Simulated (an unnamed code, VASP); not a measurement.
# Cross-check of LiO (P6_3/mmc) between VASP and the unnamed code, part 2 of 2

One calculation is typed for both programs; each brings its own data sets. How far apart do they land? The cell is taken from a series of runs on this material, whose earlier steps may have relaxed, scaled, displaced or heated it; both programs get it as it stands.

VASP 6.6.1 and the unnamed code.

So far: The structure; VASP: relaxation of cell and atoms, PBEsol.

## (3) the unnamed code: relaxation of cell and atoms, PBEsol

Level of this step: the unnamed code beside VASP: Kohn-Sham DFT, plane waves, PBEsol (unnamed code).

The unnamed code runs on its default PAW (the set named soft_2) files.

The same cell, functional, mesh and smearing now go to the unnamed code.

Input file input.yaml:

```yaml
crystal:
  lattice:
    - [3.1026343, 0.0, 0.0]
    - [-1.5513172, 2.6869601, 0.0]
    - [0.0, 0.0, 7.5699295]
  atoms:
    - { symbol: Li, position: [0.0, 0.0, 0.0] }
    - { symbol: Li, position: [0.0, 0.0, 0.5] }
    - { symbol: Li, position: [0.33333333, 0.66666667, 0.25] }
    - { symbol: Li, position: [0.66666667, 0.33333333, 0.75] }
    - { symbol: O, position: [0.33333333, 0.66666667, 0.64856887] }
    - { symbol: O, position: [0.66666667, 0.33333333, 0.14856887] }
    - { symbol: O, position: [0.66666667, 0.33333333, 0.35143113] }
    - { symbol: O, position: [0.33333333, 0.66666667, 0.85143113] }
basis:
  ecutwfc: 420
  xc_grid: 2
hamiltonian:
  xc: pbesol
kpoints:
  mp_grid: { grid: [10, 10, 4] }
scf:
  occupations: { method: fermi_dirac, width: 0.01 }
  max_iter: 150
output:
  forces: true
  stress: true
relax:
  f_tol: 0.01
  max_steps: 60
  cell: {}
checkpoint:
  write: "../pbesol.run"
  compress: false
  write_wavefunctions: false
  write_every: 100000
```

The run is started by

```sh
> dft run input.yaml --threads 1 --pin off --max-ram 2355MiB --backend cpu --events-out ev --progress --plain --runs-dir out
```

Numbers of over 12 decimals in the logs are rounded to 6 here.

Log:

```text
Engine: dft, aarch64-unknown-linux-gnu
Pseudopotentials: kind: paw
Pseudopotential: Li, paw, valence charge 3, recommended cutoff 420 eV (normal), Li.paw
Pseudopotential: O, paw, valence charge 6, recommended cutoff 420 eV (normal), O.paw
Functional definition: PBEsol
  exchange = pbesol_x
  correlation = pbesol_c
Crystal: 8 atoms, lattice volume = 63.108 Å³
Basis set: ecut = 420 eV, 1249 PW (Γ), exchange–correlation on 48×48×108 points (8 copies of the dense FFT grid, shifted against one another)
Bands: 26, of which v1, the nominal top of the filled ones, is band 18 counted from 1 (17 counted from 0)
Symmetry: 24 space group operations
Space group: P63/mmc (ITA 194), of the structure as read, at distance tolerance 4.0e-5 Å
k-points: 42 of 400
Non-local potential: Li, projectors of the file, l = 0: 3, l = 1: 2, l = 2: 1
Non-local potential: O, projectors of the file, l = 0: 2, l = 1: 2, l = 2: 1
PAW form: soft (Blöchl's): semilocal exchange-correlation on the pseudo side does not see the compensation charge
PAW frozen core: O, regenerated for the run's functional, and the local potential with it (the file was generated under x = pbe(κ = 0.804, μ = 0.219515), c = pbe(β = 0.066725))
PAW one-centre angular grid: Li, 110 points (default); XC on 64 Gauss nodes
PAW one-centre angular grid: O, 110 points (default); XC on 64 Gauss nodes
Initial density: superposition of atomic densities (neutral atoms: chi_scale 0, normalization atom), corrected by the library's trained network
Initial wavefunctions: pseudopotential atomic-orbital guess
Functional: x = pbesol(κ = 0.804, μ = 0.123457), c = pbesol(β = 0.046)
SCF iter   1: F=—  HF=-3056.764887 eV  |F-HF|=—  |Δ(HF+E_count)|=         —  Δρ=1.35e-2  dr2=7.95e-2  ethr=1.77e-3  ⟨swp⟩=6.2  Hψ=4877  notcnv=0
preconditioner: auto → Resta (q_TF=auto, 2.485 Å⁻¹)  ε∞=3.4  [insulator: Δε(μ)=2.084 eV  Ē_g=15.892 eV  σ=0.010 eV  W_gap=1.00  n_scr=22 (ndim 8)  ℏωp=24.7 eV  f_vac=0.000  D(μ)=0.00/eV (n_scr^D=0)  ε∞_Penn≈3.4]
SCF iter   2: F=—  HF=-3056.740552 eV  |F-HF|=—  |Δ(HF+E_count)|=   2.43e-2  Δρ=5.21e-3  dr2=1.15e-2  ethr=2.21e-4  ⟨swp⟩=3.0  Hψ=2079  notcnv=0  defer=129
SCF iter   3: F=—  HF=-3056.736831 eV  |F-HF|=—  |Δ(HF+E_count)|=   3.72e-3  Δρ=1.05e-3  dr2=3.70e-4  ethr=3.20e-5  ⟨swp⟩=2.2  Hψ=1653  notcnv=0  defer=132
SCF iter   4: F=—  HF=-3056.736785 eV  |F-HF|=—  |Δ(HF+E_count)|=   4.58e-5  Δρ=1.18e-4  dr2=7.40e-6  ethr=1.03e-6  ⟨swp⟩=2.6  Hψ=1552  notcnv=0  defer=132
SCF iter   5: F=—  HF=-3056.736817 eV  |F-HF|=—  |Δ(HF+E_count)|=   3.17e-5  Δρ=2.74e-5  dr2=3.38e-7  ethr=2.06e-8  ⟨swp⟩=2.2  Hψ=1512  notcnv=0  defer=132
SCF iter   6: F=-3056.736817 eV  HF=-3056.736817 eV  |F-HF|=1.72e-9  |Δ(HF+E_count)|=   1.52e-7  Δρ=3.29e-6  dr2=3.28e-9  ethr=2.78e-10  ⟨swp⟩=3.8  Hψ=2862  notcnv=0
SCF 1 converged in 6 iterations: F = -3056.736817 eV  dr2 = 3.28e-9
  greatest PAW one-centre occupation: 1.000 electrons in one spin orbital (limit 2), on the Li atom at site 3 (counted from 0), in its partial waves of l = 0
relax step   1: F+E_penalty+E_count = -3056.73681721 eV  Δ(F+E_penalty+E_count) = +0.000e0 eV  max|allowed force component| = 2.454e-1 eV/Å  Δτ_max = 0.0000 Å  P = +0.496 GPa  Ω = 63.108 Å³  (6 SCF iters, dr2 threshold 1.00e-7 eV, accepted)
[...]
relax step   5: F+E_penalty+E_count = -3056.74341463 eV  Δ(F+E_penalty+E_count) = +2.608e-4 eV  max|allowed force component| = 4.222e-3 eV/Å  Δτ_max = 0.0013 Å  P = +0.038 GPa  Ω = 63.867 Å³  energy of the carried Pulay correction = -4.801e-4 eV  (6 SCF iters, dr2 threshold 1.95e-7 eV, accepted)
[...]
relax step   6: F+E_penalty+E_count = -3056.74331235 eV  Δ(F+E_penalty+E_count) = +1.023e-4 eV  max|allowed force component| = 1.235e-4 eV/Å  Δτ_max = 0.0000 Å  P = +0.001 GPa  Ω = 63.890 Å³  energy of the carried Pulay correction = -5.860e-4 eV  (6 SCF iters, dr2 threshold 1.37e-8 eV, accepted)
[...]
relax step   7: F+E_penalty+E_count = -3056.74381197 eV  Δ(F+E_penalty+E_count) = -4.996e-4 eV  max|allowed force component| = 1.882e-4 eV/Å  Δτ_max = 0.0000 Å  P = +0.011 GPa  Ω = 63.890 Å³  stress off target by 2.09e-2 GPa  SCF on the basis re-selected at this cell (its energy is not comparable with the rows above)  (8 SCF iters)
basis re-selected at this cell: Δ(F+E_penalty+E_count) = -4.996e-4 eV, ΔP = +0.009 GPa vs the last step (what re-selecting the basis moved, of the pressure what is left beyond the Pulay correction that the steps carried, after the strain that the cell walked since its last selection, with what the two solves' SCF thresholds leave and, on support functions, any second-order correction that the steps lacked; it is no m [...]
SCF converged after 8 iterations
Free energy (F): -3056.743812 eV
Harris-Foulkes:  -3056.743812 eV  (|F-HF|=0.00e0)
Internal energy: -3056.743812 eV  (E = F + TS)
E sigma→0 (E₀):  -3056.743812 eV
Fermi energy:    5.761416 eV
--- Per-component energies (eV) ---
  E_band       = -388.948013
  E_kinetic    = 787.932711
  E_local      = -1806.174744  (includes V_loc(G=0)·N_el)
  E_nonlocal   = 62.220300
  E_hartree    = 592.980211
  E_xc         = -335.850324
  E_vxc        = -431.627669  (∫ρ·V_xc dr)
  E_paw        = -685.900375  (= ΣΔE_a)
  E_vpaw       = -187.268673  (= ΣTr[D̂ρ^β])
  E_aug_tail   = 0.009640  (compensation charges beyond the density's cutoff)
  E_ewald      = -1672.102383
  E_core_change = 0.141152  (= ΣΔE_core)
  E_smearing   = -0.000000  (= −TS)
  E_closure    = -0.000000  (closes the sum)
  Σ components = -3056.743812   (vs F -3056.743812, Δ=0.00e0)
--- Forces (eV/Å), atoms counted from 1 ---
  atom   1  Li    -0.00000000    -0.00000000    -0.00000000
  atom   2  Li    -0.00000000    -0.00000000     0.00000000
  atom   3  Li    -0.00000000     0.00000000    -0.00000000
  atom   4  Li     0.00000000    -0.00000000     0.00000000
  atom   5  O     -0.00000000     0.00000000     0.00018817
  atom   6  O      0.00000000    -0.00000000     0.00018817
  atom   7  O      0.00000000    -0.00000000    -0.00018817
  atom   8  O     -0.00000000     0.00000000    -0.00018817
  max |Σ_I F_I| component: 3.53e-17 eV/Å
--- Stress (GPa, compression-positive) ---
        0.020944       0.000000      -0.000000
        0.000000       0.020944      -0.000000
       -0.000000      -0.000000      -0.010126
  P = ⅓ Tr σ = 0.0106 GPa (0.106 kbar)
--- Relaxed structure (5 steps of the walk, 5 accepted, 2 SCFs on fresh bases) ---
  F+E_penalty+E_count = -3056.74381197 eV   max|allowed force component| = 1.882e-4 eV/Å   (the final SCF, on the basis selected at the relaxed cell)
  cell:  # Å, volume = 63.8896 Å³
    - [3.122795, 2.9055096243166538e-8, 0]
    - [-1.561398, 2.704420, 0]
    - [0, 0, 7.565060]
  atoms:
    - { symbol: Li, position: [0, 0, 0] }
    - { symbol: Li, position: [0, 0, 0.500000] }
    - { symbol: Li, position: [0.333333, 0.666667, 0.250000] }
    - { symbol: Li, position: [0.666667, 0.333333, 0.750000] }
    - { symbol: O, position: [0.333333, 0.666667, 0.649331] }
    - { symbol: O, position: [0.666667, 0.333333, 0.149331] }
    - { symbol: O, position: [0.666667, 0.333333, 0.350669] }
    - { symbol: O, position: [0.333333, 0.666667, 0.850669] }
```

It took 23 s on 1 thread of Arm Neoverse V1, shared host.

## (4) Side by side

Known differences besides the potentials themselves: the cutoff is 420 eV in the unnamed code and 600 eV in VASP; the unnamed code makes its cores anew for this functional, VASP keeps those of its PBE data sets; the unnamed code adds a Pulay correction to the stress that steers its cell, VASP none. Total energies have different zeros and are not compared.

The two programs side by side:

| quantity | unnamed code | VASP | difference |
| --- | --- | --- | --- |
| volume (Å³) | 63.89 | 63.81 | +0.12 % |
| edge a after relaxation, in the typed setting (Å) | 3.123 | 3.122 | +0.03 % |
| edge c after relaxation, in the typed setting (Å) | 7.565 | 7.559 | +0.07 % |

## (5) Summary of results

```json
{
  "difference in volume (relaxation of cell and atoms, PBEsol)": "0.12 %"
}
```

In words: The difference in volume is 0.12 % (relaxation of cell and atoms, PBEsol), within the 1.2 % picked in this series as the mark of a large difference, as far as the stopping tolerances let one tell. How closely two codes agree says nothing of how well the functional describes the real material.

[Lines on the potential files, build, host, timing and source positions are cut from VASP's logs without a mark.]

[Logs are printed without paths, hosts, clocks, repeated set-up lines and the standing remarks that a program may print on its own settings, such as how far it seeks lower states.]

[Hosts, paths, dates, database ids (printed as entryN), source tags and the programs' standing remarks are cut or masked in the printed files.]

[VASP runs that did not converge can be left out without a line of their own.]
